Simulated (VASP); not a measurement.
# PbSe (Cmcm) in VASP: relaxation of shape and atoms at fixed volume with LDA

Aim: the relaxation of shape and atoms at fixed volume of PbSe with LDA.

Everything below comes from runs of VASP 6.6.1. Logs are shortened: lines on timing, memory, paths and dates and some standing lists are left out, and cuts for length are marked.

### 1 The cell of the first run

Symmetry: Cmcm, No. 63, orthorhombic system. Conventional cell: a = 4.110 Å, b = 11.416 Å, c = 4.279 Å, α = 90.00°, β = 90.00°, γ = 90.00°. Pb (site symmetry m2m) has 7 Se at 2.74 to 3.61 Å and 2 Pb at 3.59 Å within 3.7 Å. Se (site symmetry m2m) has 7 Pb at 2.74 to 3.61 Å and 2 Se at 3.72 Å within 3.8 Å.

### 2 Relaxation of shape and atoms at fixed volume, LDA (25.10 Å³/atom)

INCAR reads:

```
  PREC = Accurate
  ENCUT = 600
  EDIFF = 1E-6
  ISMEAR = 0
  SIGMA = 0.02
  LREAL = F
  LASPH = T
  NELM = 100
  ALGO = Normal
  ISIF = 4
  LWAVE = F
  LCHARG = F
  GGA = CA
  IBRION = 2
  NSW = 80
  EDIFFG = -0.001
```

KPOINTS reads:

```
Automatic mesh
0
Gamma
  8 8 6
```

POSCAR reads:

```
PbSe
1.0
    2.0552233223     -5.7078987829      0.0000000000
    2.0552233223      5.7078987829      0.0000000000
    0.0000000000      0.0000000000      4.2789868228
Pb Se
2 2
Direct
    0.6263483540      0.3736516460      0.7500000000
    0.3736516460      0.6263483540      0.2500000000
    0.8665900191      0.1334099809      0.7500000000
    0.1334099809      0.8665900191      0.2500000000
```

Potentials or basis: VASP PAW LDA potentials, release 64 (Pb_d, Se).

The run is started by

```sh
$ cat potpaw_LDA.64/Pb_d/POTCAR potpaw_LDA.64/Se/POTCAR > POTCAR
$ mpirun -np 1 vasp_std > vasp.out
```

OUTCAR:

```text
PREC = Accurate
   ENCUT = 600
   EDIFF = 1E-6
   ISMEAR = 0
   LREAL = F
   LASPH = T
   NELM = 100
   ISIF = 4
   GGA = CA
   IBRION = 2
   NSW = 80
   EDIFFG = -0.001

 ion  position               nearest neighbor table
   1  0.626  0.374  0.750-   3 2.74   4 2.97   4 2.97   4 2.97   4 2.97   2 3.59   2 3.59   2 4.10
                             2 4.10   2 4.10   2 4.10
   2  0.374  0.626  0.250-   4 2.74   3 2.97   3 2.97   3 2.97   3 2.97   1 3.59   1 3.59   1 4.10
                             1 4.10   1 4.10   1 4.10
   3  0.867  0.133  0.750-   1 2.74   2 2.97   2 2.97   2 2.97   2 2.97
   4  0.133  0.867  0.250-   2 2.74   1 2.97   1 2.97   1 2.97   1 2.97

  LATTYP: Found a base centered orthorhombic cell.
 ALAT       =     4.1104466446
 B/A-ratio  =     2.7772645050
 C/A-ratio  =     1.0410028867

  Lattice vectors:

 A1 = (   2.0552233223,  -5.7078987829,   0.0000000000)
 A2 = (   2.0552233223,   5.7078987829,   0.0000000000)
 A3 = (   0.0000000000,   0.0000000000,   4.2789868228)

Analysis of symmetry for initial positions (statically):
=====================================================================
 Subroutine PRICEL returns:
 Original cell was already a primitive cell.

 Routine SETGRP: Setting up the symmetry group for a
 base centered orthorhombic supercell.

 Subroutine GETGRP returns: Found  8 space group operations
 (whereof  4 operations were pure point group operations)
 out of a pool of  8 trial point group operations.

The static configuration has the point symmetry C_2h.
 The point group associated with its full space group is D_2h.

Analysis of symmetry for dynamics (positions and initial velocities):
=====================================================================
 Subroutine PRICEL returns:
 Original cell was already a primitive cell.

 Routine SETGRP: Setting up the symmetry group for a
 base centered orthorhombic supercell.

 Subroutine GETGRP returns: Found  8 space group operations
 (whereof  4 operations were pure point group operations)
 out of a pool of  8 trial point group operations.

The dynamic configuration has the point symmetry C_2h.
 The point group associated with its full space group is D_2h.

 Subroutine INISYM returns: Found  8 space group operations
 (whereof  4 operations are pure point group operations),
 and found     1 'primitive' translations

----------------------------------------------------------------------------------------

                                     Primitive cell

  volume of cell :     100.3936

  direct lattice vectors                    reciprocal lattice vectors
     2.055223322 -5.707898783  0.000000000     0.243282564 -0.087597909  0.000000000
     2.055223322  5.707898783  0.000000000     0.243282564  0.087597909  0.000000000
     0.000000000  0.000000000  4.278986823     0.000000000  0.000000000  0.233700182

  length of vectors
     6.066634274  6.066634274  4.278986823     0.258572620  0.258572620  0.233700182

  position of ions in fractional coordinates (direct lattice)
     0.626348354  0.373651646  0.750000000
     0.373651646  0.626348354  0.250000000
     0.866590019  0.133409981  0.750000000
     0.133409981  0.866590019  0.250000000

  ion indices of the primitive-cell ions
   primitive index   ion index
                 1           1
                 2           2
                 3           3
                 4           4

----------------------------------------------------------------------------------------

 KPOINTS: Automatic mesh

Automatic generation of k-mesh.
 Grid dimensions read from file:
 generate k-points for:    8    8    6

 Generating k-lattice:

  Cartesian coordinates                     Fractional coordinates (reciprocal lattice)
     0.030410321 -0.010949739  0.000000000     0.125000000 -0.000000000  0.000000000
     0.030410321  0.010949739  0.000000000    -0.000000000  0.125000000  0.000000000
     0.000000000  0.000000000  0.038950030     0.000000000  0.000000000  0.166666667

  Length of vectors
     0.032321577  0.032321577  0.038950030

  Shift w.r.t. Gamma in fractional coordinates (k-lattice)
     0.000000000  0.000000000  0.000000000

 Subroutine IBZKPT returns following result:
 ===========================================

 Found     84 irreducible k-points:

 Following reciprocal coordinates:
            Coordinates               Weight
  0.000000  0.000000  0.000000      1.000000
  0.125000 -0.000000  0.000000      4.000000
  0.250000 -0.000000  0.000000      4.000000
  0.375000  0.000000  0.000000      4.000000
  0.500000 -0.000000  0.000000      2.000000
  0.125000  0.125000  0.000000      2.000000
[... 16 lines left out ...]
  0.125000 -0.000000  0.166667      8.000000
  0.250000 -0.000000  0.166667      8.000000
 [... further k-points ...]
   k-points           NKPTS =     84   k-points in BZ     NKDIM =     84   number of bands    NBANDS=     24
   number of dos      NEDOS =    301   number of ions     NIONS =      4
   total plane-waves  NPLWV =  82944
   dimension x,y,z NGX =    48 NGY =   48 NGZ =   36
   dimension x,y,z NGXF=    96 NGYF=   96 NGZF=   72
   ions per type =               2   2
   NGX,Y,Z   is equivalent  to a cutoff of  13.15, 13.15, 13.99 a.u.
   NGXF,Y,Z  is equivalent  to a cutoff of  26.31, 26.31, 27.97 a.u.
 SYSTEM =  unknown system
   PREC   = accura    normal or accurate (medium, high low for compatibility)
   ISTART =      0    job   : 0-new  1-cont  2-samecut
   ICHARG =      2    charge: 1-file 2-atom 10-const
   ISPIN  =      1    spin polarized calculation?
   LNONCOLLINEAR =      F non collinear calculations
   LSORBIT =      F    spin-orbit coupling
   LASPH  =      T    aspherical Exc in radial PAW
   ENCUT  =  600.0 eV  44.10 Ry    6.64 a.u.  12.12 12.12  8.55*2*pi/ulx,y,z
   NELM   =    100;   NELMIN=  2; NELMDL= -5     # of ELM steps
   EDIFF  = 0.1E-05   stopping-criterion for ELM
   LREAL  =      F    real-space projection
   EDIFFG = -.1E-02   stopping-criterion for IOM
   NSW    =     80    number of steps for IOM
   IBRION =      2    ionic relax: 0-MD 1-quasi-New 2-CG
   NFREE  =      1    steps in history (QN), initial steepest desc. (CG)
   ISIF   =      4    stress and relaxation
   ISYM   =      2    0-nonsym 1-usesym 2-fastsym
   POTIM  = 0.5000    time-step for ionic-motion
   TEBEG  =    0.0;   TEEND  =   0.0 temperature during run
   PSTRESS=    0.0 pullay stress
   NELECT =      40.0000    total number of electrons
   NUPDOWN=      -1.0000    fix difference up-down
   EMIN   =  10.00;   EMAX   =-10.00  energy-range for DOS
   EFERMI =   0.00;   METHOD = LEGACY
   ISMEAR =     0;   SIGMA  =   0.02  broadening in eV -4-tet -1-fermi 0-gaus
   EFERMI_NEDOS =   21; number of points for ismear=-14 and -15
   IALGO  =     38    algorithm
   IMIX   =      4    mixing-type and parameters
     AMIX     =   0.40;   BMIX     =  1.00
     AMIX_MAG =   1.60;   BMIX_MAG =  1.00
  volume/ion in A,a.u.               =      25.10       169.37
  Fermi-wavevector in a.u.,A,eV,Ry     =   1.204646  2.276451 19.744391  1.451172
  Thomas-Fermi vector in A             =   2.340365
   LORBIT       =      0    0 simple, 1 ext, 2 COOP (PROOUT), +10 PAW based schemes
   GGA     = CA    functional components
   LHFCALC =     F    Hartree Fock is set to
   AEXX    =    0.0000 exact exchange contribution
   IVDW    =     0    specifies the selected vdW correction
   LEPSILON=     F    determine dielectric tensor
   LRPA    =     F    only Hartree local field effects (RPA)
 conjugate gradient relaxation of ions
 non-spin polarized calculation
 Gauss-broadening in eV      SIGMA  =   0.02
  energy-cutoff  :      600.00
  volume of cell :      100.39
 maximum number of plane-waves:      3378
   NGX = 25   NGY = 25   NGZ = 17

--------------------------------------- Ionic step        1  -------------------------------------------

 number of electron      40.0000001 magnetization

 Free energy of the ion-electron system (eV)
  ---------------------------------------------------
  ext. energy  EPLUGINS =         0.00000000
  ---------------------------------------------------
  free energy    TOTEN  =       -18.65772999 eV

  energy without entropy =      -18.65772999  energy(sigma->0) =      -18.65772999

------------------------ aborting loop because EDIFF is reached ----------------------------------------

  FORCE on cell =-STRESS in cart. coord.  units (eV):
  Direction    XX          YY          ZZ          XY          YZ          ZX
  --------------------------------------------------------------------------------------
  -------------------------------------------------------------------------------------
  Total        2.8581185      2.6480472      2.8076530      0.0000000     -0.0000000      0.0000000
  in kB       45.6125748     42.2600567     44.8071984      0.0000000     -0.0000000      0.0000000
  external PRESSURE =      44.2266100 kB  Pullay stress =       0.0000000 kB
[... 95 lines left out ...]
  FREE ENERGIE OF THE ION-ELECTRON SYSTEM (eV)
  ---------------------------------------------------
  free  energy   TOTEN  =       -18.6744481417 eV

  energy  without entropy=      -18.6744481417  energy(sigma->0) =      -18.67444814

[... ionic steps 4 to 32 ...]

--------------------------------------- Ionic step       33  -------------------------------------------

 number of electron      40.0000007 magnetization

------------------------ aborting loop because EDIFF is reached ----------------------------------------

  FORCE on cell =-STRESS in cart. coord.  units (eV):
  Direction    XX          YY          ZZ          XY          YZ          ZX
  --------------------------------------------------------------------------------------
  -------------------------------------------------------------------------------------
  Total        2.2097155      2.2192092      2.2038189      0.0000000     -0.0000000      0.0000000
  in kB       35.2647419     35.4162519     35.1706390      0.0000000     -0.0000000      0.0000000
  external PRESSURE =      35.2838776 kB  Pullay stress =       0.0000000 kB
[... 61 lines left out ...]
  energy  without entropy=      -18.6775144693  energy(sigma->0) =      -18.67751447

--------------------------------------- Ionic step       35  -------------------------------------------

 number of electron      40.0000007 magnetization

 Free energy of the ion-electron system (eV)
  ---------------------------------------------------
  ext. energy  EPLUGINS =         0.00000000
  ---------------------------------------------------
  free energy    TOTEN  =       -18.67751520 eV

  energy without entropy =      -18.67751520  energy(sigma->0) =      -18.67751520

 E-fermi :   6.1329     XC(G=0): -10.5064

 val. band max:        6.0167323444   @ k =   0.0000   0.0000   0.5000
 cond. band min:       6.7037603234   @ k =   0.3750   0.3750   0.0000
 fundamental gap:      0.6870279790
 Fermi energy:         6.1329007577

 k-point     1 :       0.0000    0.0000    0.0000
  band No.  band energies     occupation
      1     -10.7494      2.00000
      2     -10.6271      2.00000
      3     -10.6004      2.00000
      4     -10.5525      2.00000
      5     -10.5381      2.00000
      6     -10.5282      2.00000
[... 637 lines left out ...]
     23       9.4702      0.00000
     24      10.7141      0.00000

 [... further k-points ...]

------------------------ aborting loop because EDIFF is reached ----------------------------------------

  FORCE on cell =-STRESS in cart. coord.  units (eV):
  Direction    XX          YY          ZZ          XY          YZ          ZX
  --------------------------------------------------------------------------------------
  -------------------------------------------------------------------------------------
  Total        2.2063913      2.2089033      2.2030010      0.0000000      0.0000000      0.0000000
  in kB       35.2116911     35.2517802     35.1575863      0.0000000      0.0000000      0.0000000
  external PRESSURE =      35.2070192 kB  Pullay stress =       0.0000000 kB
[... 19 lines left out ...]
  FREE ENERGIE OF THE ION-ELECTRON SYSTEM (eV)
  ---------------------------------------------------
  free  energy   TOTEN  =       -18.6775152011 eV

  energy  without entropy=      -18.6775152011  energy(sigma->0) =      -18.67751520

 reached required accuracy - stopping structural energy minimisation
```

Wall time 26 min (1 thread of AMD EPYC 9R45 (Zen 5), shared host); peak memory 0.36 GiB.

What came out:

```
Free energy               : -18.6775 eV
Energy gained by relaxing : 4.9 meV/atom
Ionic steps               : 35
Pressure after relaxing   : 3.5 GPa
Band gap on the k mesh    : 0.69 eV (least direct gap 0.82 eV)
```

The path:
| step | energy change (eV) | largest force (eV/Å) | pressure (GPa) | volume (Å³) |
| --- | --- | --- | --- | --- |
| 1 | 0.0000 | 0.3150 | 4.42 | 100.39 |
| 2 | -0.0113 | 0.1755 | 4.06 | 100.39 |
| 3 | -0.0167 | 0.0530 | 3.60 | 100.39 |
| 4 | -0.0191 | 0.0131 | 3.48 | 100.39 |
| 5 | -0.0193 | 0.0216 | 3.50 | 100.39 |
| 6 | -0.0196 | 0.0117 | 3.52 | 100.39 |
| 7 | -0.0197 | 0.0173 | 3.55 | 100.39 |
| 8 | -0.0198 | 0.0052 | 3.53 | 100.39 |
| 9 | -0.0198 | 0.0078 | 3.53 | 100.39 |
| 10 | -0.0198 | 0.0031 | 3.53 | 100.39 |
| 11 | -0.0198 | 0.0030 | 3.52 | 100.39 |
| 12 | -0.0198 | 0.0032 | 3.51 | 100.39 |
| 13 | -0.0198 | 0.0018 | 3.52 | 100.39 |
| 14 | -0.0198 | 0.0046 | 3.52 | 100.39 |
| 15 | -0.0198 | 0.0055 | 3.52 | 100.39 |
| 16 | -0.0198 | 0.0060 | 3.52 | 100.39 |
| 17 | -0.0198 | 0.0034 | 3.52 | 100.39 |
| 18 | -0.0198 | 0.0013 | 3.52 | 100.39 |
| 19 | -0.0198 | 0.0004 | 3.52 | 100.39 |
| 20 | -0.0198 | 0.0003 | 3.52 | 100.39 |
| 21 | -0.0198 | 0.0026 | 3.53 | 100.39 |
| 22 | -0.0198 | 0.0023 | 3.53 | 100.39 |
| 23 | -0.0198 | 0.0031 | 3.53 | 100.39 |
| 24 | -0.0198 | 0.0033 | 3.53 | 100.39 |
| 25 | -0.0198 | 0.0053 | 3.53 | 100.39 |
| 26 | -0.0198 | 0.0064 | 3.53 | 100.39 |
| 27 | -0.0198 | 0.0078 | 3.53 | 100.39 |
| 28 | -0.0198 | 0.0049 | 3.53 | 100.39 |
| 29 | -0.0198 | 0.0074 | 3.53 | 100.39 |
| 30 | -0.0198 | 0.0038 | 3.53 | 100.39 |
| 31 | -0.0198 | 0.0037 | 3.53 | 100.39 |
| 32 | -0.0198 | 0.0039 | 3.53 | 100.39 |
| 33 | -0.0198 | 0.0023 | 3.53 | 100.39 |
| 34 | -0.0198 | 0.0013 | 3.52 | 100.39 |
| 35 | -0.0198 | 0.0007 | 3.52 | 100.39 |

Final structure:
```
Pb Se
1.0
     2.05727   -5.65144    0.00000
     2.05727    5.65144    0.00000
     0.00000    0.00000    4.31743
Pb Se
2 2
Direct
  0.62238 0.37762 0.75000
  0.37762 0.62238 0.25000
  0.86853 0.13147 0.75000
  0.13147 0.86853 0.25000
```

Levels at points of the mesh, in eV from the valence-band top:
```
           k point  band 17  band 18  band 19  band 20  band 21  band 22  band 23  band 24
(0.00, 0.00, 0.00)    -2.51    -2.29    -1.73    -0.86     4.05     4.16     4.84     5.23
(0.50, 0.00, 0.00)    -1.78    -1.23    -0.82    -0.37     1.12     1.17     1.42     2.63
(0.50, 0.50, 0.00)    -2.75    -1.45    -1.41    -1.02     0.91     3.94     4.10     4.30
(0.00, 0.00, 0.50)    -1.21    -1.21     0.00     0.00     1.17     1.17     2.00     2.00
(0.50, 0.00, 0.50)    -4.12    -4.12    -1.47    -1.47     2.83     2.83     5.86     5.86
(0.50, 0.50, 0.50)    -0.97    -0.97    -0.77    -0.77     1.27     1.27     2.82     2.82
```

Caveat: spin-orbit coupling is left out, which moves the levels of the heavy elements.
